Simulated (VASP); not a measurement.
# Aluminum: free energy less that at the narrowest width against fermi-Dirac width σ, fitted and tested on a withheld row

System: Aluminum, 1 Al in the cell, space group Fm-3m. From the study “Aluminum: accuracy against cost in the smearing and PAW data sets”.

Method: convergence of PBEsol results with the smearing; plane waves and PAW (VASP 6.6.1). Forces vanish by symmetry in this cell, so the series can't test them.

One cell and one 11×11×11 mesh.

Computed values, one withheld:

| Fermi-Dirac width σ (eV) | free energy less that at the narrowest width (meV/atom) |
| --- | --- |
| 0.01 | 0.0 |
| 0.05 | -2.8 |
| 0.1 | -7.8 |
| 0.2 | ? |
| 0.5 | -160.8 |

**Question.** What free energy less that at the narrowest width should the row at fermi-Dirac width σ = 0.2 eV hold? Fit a suitable law to the other rows.

**Law.** In a metal whose density of states N is smooth at the Fermi level, smearing lowers the free energy by π² N σ²/6; the slope and curvature of N add a term in σ⁴, so the fit is a parabola in s = σ². In symbols, F = c0 + c1 s + c2 s², with free energy less that at the narrowest width in meV/atom.

**Fit.** Least squares on 4 rows gives c0 = -0.33814, c1 = -764.924 and c2 = 492.31.

| Fermi-Dirac width σ (eV) | s | computed | fit | computed − fit |
| --- | --- | --- | --- | --- |
| 0.01 | 1.000e-4 | 0.0 | -0.41 | 0.41 |
| 0.05 | 0.0025 | -2.8 | -2.25 | -0.55 |
| 0.1 | 0.01 | -7.8 | -7.94 | 0.14 |
| 0.5 | 0.25 | -160.8 | -160.80 | 0.00 |

The linear term gives N = 0.47 states per eV and atom, an average over the width; on a finite mesh the narrowest widths see single levels, not a smooth N.

**Prediction.** At fermi-Dirac width σ = 0.2 eV, s = 0.04, so the law predicts -30.15 meV/atom. The computed value is -25.9 meV/atom, 4.25 above the prediction. The row lies between fitted rows, so this is an interpolation.

So the prediction fails: the law follows the fitted rows but not this one.

Measured cost of this study's runs, whether or not they are used above (VASP, SCF, PBEsol, Al, 1 atom, k-mesh 11×11×11, cutoff 400 eV): 11 runs, 1.8 to 2.2 s each, on 2 MPI ranks of Intel Xeon 6975P-C (Granite Rapids), shared host.

[Hosts, paths, dates, database ids (printed as entryN), source tags and the programs' standing remarks are cut or masked in the printed files.]

[A measured line is paired with the nearest computed mode of its activity, which favours agreement.]

[In band tables of VASP the shares of atoms and orbitals are scaled to a sum of 1 inside the atoms' spheres.]
